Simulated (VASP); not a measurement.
# Si (P6_3/mmc) in VASP: notebook, part 2 of 2

VASP 6.6.1. Earlier steps stand in the parts before.

## (4) Single point, PBEsol

File INCAR:

```
SYSTEM = Si
PREC = Accurate ; ENCUT = 520
EDIFF = 1E-7 ; ISMEAR = 0
SIGMA = 0.1 ; LREAL = .FALSE.
LASPH = .TRUE. ; NELM = 100
ALGO = Normal ; ISIF = 2
LWAVE = .FALSE. ; LCHARG = .FALSE.
GGA = PS ; NBANDS = 11
```

File KPOINTS:

```
regular mesh
0
G
  18 18 10
  0 0 0
```

File POSCAR:

```
Si
1.0
    2.3682392714      0.0000000000      0.0000000000
   -1.1841196357      2.0509553713      0.0000000000
    0.0000000000      0.0000000000      4.0469991189
Si
2
Direct
    0.3333333333      0.6666666667      0.2500000000
    0.6666666667      0.3333333333      0.7500000000
```

Potentials or basis: VASP PAW PBE potentials, release 64 (Si).

On the command line:

```
$ cat potpaw_PBE.64/Si/POTCAR > POTCAR
$ mpirun -np 1 vasp_std > vasp.out
```

OUTCAR:

```text
SYSTEM = Si
   PREC = Accurate
   ENCUT = 520
   EDIFF = 1E-7
   ISMEAR = 0
   LREAL = .FALSE.
   LASPH = .TRUE.
   NELM = 100
   ISIF = 2
   GGA = PS

 ion  position               nearest neighbor table
   1  0.333  0.667  0.250-   2 2.44   2 2.44   2 2.44   2 2.44   2 2.44   2 2.44
   2  0.667  0.333  0.750-   1 2.44   1 2.44   1 2.44   1 2.44   1 2.44   1 2.44

  LATTYP: Found a hexagonal cell.
 ALAT       =     2.3682392714
 C/A-ratio  =     1.7088641202

  Lattice vectors:

 A1 = (   2.3682392714,   0.0000000000,   0.0000000000)
 A2 = (  -1.1841196357,   2.0509553713,   0.0000000000)
 A3 = (   0.0000000000,   0.0000000000,   4.0469991189)

Analysis of symmetry for initial positions (statically):
=====================================================================
 Subroutine PRICEL returns:
 Original cell was already a primitive cell.

 Routine SETGRP: Setting up the symmetry group for a
 hexagonal supercell.

 Subroutine GETGRP returns: Found 24 space group operations
 (whereof 12 operations were pure point group operations)
 out of a pool of 24 trial point group operations.

The static configuration has the point symmetry D_3d.
 The point group associated with its full space group is D_6h.

Analysis of symmetry for dynamics (positions and initial velocities):
=====================================================================
 Subroutine PRICEL returns:
 Original cell was already a primitive cell.

 Routine SETGRP: Setting up the symmetry group for a
 hexagonal supercell.

 Subroutine GETGRP returns: Found 24 space group operations
 (whereof 12 operations were pure point group operations)
 out of a pool of 24 trial point group operations.

The dynamic configuration has the point symmetry D_3d.
 The point group associated with its full space group is D_6h.

 Subroutine INISYM returns: Found 24 space group operations
 (whereof 12 operations are pure point group operations),
 and found     1 'primitive' translations

----------------------------------------------------------------------------------------
[... 117 lines left out ...]
   LORBIT       =      0    0 simple, 1 ext, 2 COOP (PROOUT), +10 PAW based schemes
   GGA     = PS    functional components
   LHFCALC =     F    Hartree Fock is set to
   AEXX    =    0.0000 exact exchange contribution
   IVDW    =     0    specifies the selected vdW correction
   LEPSILON=     F    determine dielectric tensor
   LRPA    =     F    only Hartree local field effects (RPA)
 non-spin polarized calculation
 Gauss-broadening in eV      SIGMA  =   0.10
  energy-cutoff  :      520.00
  volume of cell :       19.66
 maximum number of plane-waves:       549
 NGX is ok and might be reduce to    18
   NGX =  9   NGY =  9   NGZ = 15

 number of electron       8.0000000 magnetization

 Free energy of the ion-electron system (eV)
  ---------------------------------------------------
  ext. energy  EPLUGINS =         0.00000000
  ---------------------------------------------------
  free energy    TOTEN  =        -9.34586448 eV

  energy without entropy =       -9.34407049  energy(sigma->0) =       -9.34496748

 E-fermi :  15.8917     XC(G=0): -12.8682

 val. band max:       15.8567544568   @ k =   0.3889   0.1111   0.0000
 cond. band min:      15.9070515097   @ k =   0.3333   0.2778   0.2000
 fundamental gap:      0.0502970529
 Fermi energy:        15.8916791877

 k-point     1 :       0.0000    0.0000    0.0000
  band No.  band energies     occupation
      1      -2.4521      2.00000
      2       6.0150      2.00000
      3       6.3454      2.00000
      4      28.0298      0.00000
      5      28.4327      0.00000
      6      28.4327      0.00000
      7      28.4501      0.00000
      8      28.4501      0.00000
      9      30.9767      0.00000
     10      33.4806      0.00000
     11      34.4511      0.00000
[... 309 lines left out ...]
 k-point    24 :       0.3889    0.1111    0.0000
  band No.  band energies     occupation
      1       4.4971      2.00000
      2       8.0179      2.00000
      3      12.5979      2.00000
      4      13.1557      2.00000
      5      15.8568      1.37863
      6      16.3256      0.00000
      7      18.8721      0.00000
      8      25.2956      0.00000
      9      25.6298      0.00000
     10      28.0687      0.00000
     11      34.0911      0.00000

 [... further k-points ...]
[... 5 lines left out ...]
  --------------------------------------------------------------------------------------
  -------------------------------------------------------------------------------------
  Total        9.2456107      9.2456107      9.2482238      0.0000000      0.0000000      0.0000000
  in kB      753.5833378    753.5833378    753.7963230      0.0000000      0.0000000      0.0000000
  external PRESSURE =     753.6543329 kB  Pullay stress =       0.0000000 kB

 VOLUME and BASIS-vectors are now :
 -----------------------------------------------------------------------------
  energy-cutoff  :      520.00
  volume of cell :       19.66
      direct lattice vectors                 reciprocal lattice vectors
     2.368239271  0.000000000  0.000000000     0.422254631  0.243788825  0.000000000
    -1.184119636  2.050955371  0.000000000     0.000000000  0.487577650  0.000000000
     0.000000000  0.000000000  4.046999119     0.000000000  0.000000000  0.247096669

 POSITION                                       TOTAL-FORCE (eV/Angst)
 -----------------------------------------------------------------------------------
     -0.00000      1.36730      1.01175         0.000000     -0.000000      0.000000
      1.18412      0.68365      3.03525        -0.000000      0.000000      0.000000
 -----------------------------------------------------------------------------------
    total drift:                                0.000000      0.000000     -0.000000

  FREE ENERGIE OF THE ION-ELECTRON SYSTEM (eV)
  ---------------------------------------------------
  free  energy   TOTEN  =        -9.3458644774 eV

  energy  without entropy=       -9.3440704919  energy(sigma->0) =       -9.34496748
```

OSZICAR:

```text
N       E                     dE             d eps       ncg     rms          rms(c)
DAV:   1     0.701773844285E+01    0.70177E+01   -0.37523E+03  4900   0.637E+02
DAV:   2    -0.906163198882E+01   -0.16079E+02   -0.15491E+02  6469   0.963E+01
DAV:   3    -0.944753997182E+01   -0.38591E+00   -0.38069E+00  6367   0.113E+01
DAV:   4    -0.944848789360E+01   -0.94792E-03   -0.94778E-03  5833   0.674E-01
DAV:   5    -0.944848972202E+01   -0.18284E-05   -0.18273E-05  6224   0.276E-02    0.817E+00
DAV:   6    -0.938387811457E+01    0.64612E-01   -0.80005E-03  5537   0.483E-01    0.455E+00
DAV:   7    -0.934627219228E+01    0.37606E-01   -0.15710E-02  5324   0.681E-01    0.238E-01
DAV:   8    -0.934587023209E+01    0.40196E-03   -0.21993E-04  6803   0.101E-01    0.287E-02
DAV:   9    -0.934586524354E+01    0.49886E-05   -0.45481E-06  5810   0.134E-02    0.401E-03
DAV:  10    -0.934586453451E+01    0.70903E-06   -0.59848E-07  6523   0.398E-03    0.713E-04
DAV:  11    -0.934586447735E+01    0.57157E-07   -0.25085E-08  3602   0.114E-03
   1 F= -.93458645E+01 E0= -.93449675E+01  d E =-.179399E-02
```

stdout:

```text
POSCAR found type information on POSCAR Si
 POSCAR found :  1 types and       2 ions
 scaLAPACK will be used
 -----------------------------------------------------------------------------
|                                                                             |
|                                                                             |
|     You enforced a specific xc type in the INCAR file but a different       |
|     I HOPE YOU KNOW WHAT YOU ARE DOING!                                     |
|                                                                             |
 -----------------------------------------------------------------------------

 LDA part: xc-table for (Slater+PW92), standard interpolation
 POSCAR, INCAR and KPOINTS ok, starting setup
 FFT: planning ... GRIDC
 FFT: planning ... GRID_SOFT
 FFT: planning ... GRID
 WAVECAR not read
 entering main loop
```

Wall time 14 s (1 thread of Intel Xeon 6975P-C (Granite Rapids), shared host); peak memory 0.15 GiB.

What came out:

* Free energy: -9.3459 eV
* Pressure: 75.4 GPa
* Band gap on the k mesh: zero (band 4 reaches 28.03 eV, above the bottom of band 5 at 12.33 eV)

Caveat: the PAW data sets were made with another functional, which shifts forces and pressure a little.

## (5) Relaxation of cell and atoms, PBEsol, target pressure 75 GPa, at which the enthalpy is minimised

This run uses another cell than the first one, of 13.86 Å³/atom, 1.410 times its volume.

File INCAR:

```
SYSTEM = Si
  ALGO = Normal
  EDIFF = 1E-7
  EDIFFG = -0.002
  ENCUT = 600
  GGA = PS
  IBRION = 2
  ISIF = 3
  ISMEAR = 0
  LASPH = .TRUE.
  LCHARG = .FALSE.
  LREAL = .FALSE.
  LWAVE = .FALSE.
  NELM = 100
  NSW = 100
  PREC = Accurate
  PSTRESS = 750.0
  SIGMA = 0.1
```

File KPOINTS:

```
k-points
0
G
  18 18 10
  0 0 0
```

File POSCAR:

```
Si
1.0
    2.6655775094      0.0000000000      0.0000000000
   -1.3327887547      2.3084578389      0.0000000000
    0.0000000000      0.0000000000      4.5062692700
Si
2
Direct
    0.3333333300      0.6666666700      0.2500000000
    0.6666666700      0.3333333300      0.7500000000
```

On the command line:

```
$ cat potpaw_PBE.64/Si/POTCAR > POTCAR
$ mpirun -np 1 vasp_std > vasp.out
```

Run time: 1.8 min. Hardware: 1 thread of Intel Xeon 6975P-C (Granite Rapids), shared host; peak memory 0.19 GiB.

The run converged. Its results:

```yaml
Free_energy: -9.3562 eV
Relaxed_volume: 9.84 Å³/atom
Relaxed_cell: a = 2.369 Å, b = 2.369 Å, c = 4.049 Å, α = 90.00°, β = 90.00°, γ = 120.00°
Space_group_after_relaxing_to_0.05_Å: P6_3/mmc (No. 194)
Energy_change_on_relaxing_the_enthalpy_is_what_falls: +696.4 meV/atom
Ionic_steps: 13
Pressure_after_relaxing: 75.0 GPa
Band_gap_on_the_k_mesh: zero (band 4 reaches 28.01 eV, above the bottom of band 5 at 12.31 eV)
```

The path:
| step | energy change (eV) | largest force (eV/Å) | pressure (GPa) | volume (Å³) |
| --- | --- | --- | --- | --- |
| 1 | 0.0000 | 0.0000 | 0.87 | 27.73 |
| 2 | 26.6486 | 0.0000 | 1184.08 | 9.13 |
| 3 | 0.6869 | 0.0000 | 44.24 | 21.62 |
| 4 | 0.9991 | 0.0000 | 58.08 | 20.64 |
| 5 | 1.4229 | 0.0000 | 76.07 | 19.62 |
| 6 | 1.3557 | 0.0000 | 73.27 | 19.76 |
| 7 | 1.3589 | 0.0000 | 73.60 | 19.75 |
| 8 | 1.3571 | 0.0000 | 73.48 | 19.75 |
| 9 | 1.4607 | 0.0000 | 77.78 | 19.54 |
| 10 | 1.3936 | 0.0000 | 75.02 | 19.68 |
| 11 | 1.3928 | 0.0000 | 74.98 | 19.68 |
| 12 | 1.3928 | 0.0000 | 74.97 | 19.68 |
| 13 | 1.3928 | 0.0000 | 74.97 | 19.68 |

Final structure:
```yaml
crystal:
  lattice:
    - [2.36904, 0.00000, 0.00000]
    - [-1.18452, 2.05165, 0.00000]
    - [0.00000, 0.00000, 4.04861]
  atoms:
    - { symbol: Si, position: [0.33333, 0.66667, 0.25000] }
    - { symbol: Si, position: [0.66667, 0.33333, 0.75000] }
```

Levels at points of the mesh, in eV from the Fermi level:
```tsv
k point	band 2	band 3	band 4	band 5	band 6	band 7
(0.00, 0.00, 0.00)	-9.87	-9.54	12.13	12.54	12.54	12.55
(0.50, 0.00, 0.00)	-9.97	-2.35	-1.87	-1.29	-0.76	5.53
(0.00, 0.00, 0.50)	-16.14	0.54	0.54	13.54	13.54	13.54
(0.50, 0.00, 0.50)	-8.52	-7.09	-7.09	6.82	6.82	7.35
```

Caveat: the cell is relaxed towards a set pressure, so the enthalpy falls and the energy may rise; the volume moved by over 15 % at a fixed basis, so the end points are rough; the PAW data sets were made with another functional, which shifts forces and pressure a little.

## (6) Overview

```tsv
task	cell	k mesh	cutoff (eV)	gap on the mesh (eV)	pressure (GPa)
single point	a = 2.370, b = 2.370, c = 4.043 Å, angles 90.0, 90.0, 120.0°, 2 atoms	21 × 21 × 10	520	none	75.4
relaxation of cell and atoms	relaxed to 75 GPa from a = 2.368, b = 2.368, c = 4.047 Å, angles 90.0, 90.0, 120.0°, 2 atoms	21 × 21 × 10	600	none	75.0
single point	a = 2.368, b = 2.368, c = 4.047 Å, angles 90.0, 90.0, 120.0°, 2 atoms	18 × 18 × 10	520	none	75.4
relaxation of cell and atoms	relaxed to 75 GPa from a = 2.666, b = 2.666, c = 4.506 Å, angles 90.0, 90.0, 120.0°, 2 atoms	18 × 18 × 10	600	none	75.0
```

Alike in all rows: level PBEsol; potentials or basis VASP PAW PBE potentials, release 64 (Si); no spin polarisation; smearing gaussian 0.1 eV.

Caveats: the PAW data sets were made with another functional, which shifts forces and pressure a little; the cell is relaxed towards a set pressure, so the enthalpy falls and the energy may rise (some runs); the volume moved by over 15 % at a fixed basis, so the end points are rough (some runs).

Total energies depend on the potentials used, so only differences within one code and one set of settings carry meaning.
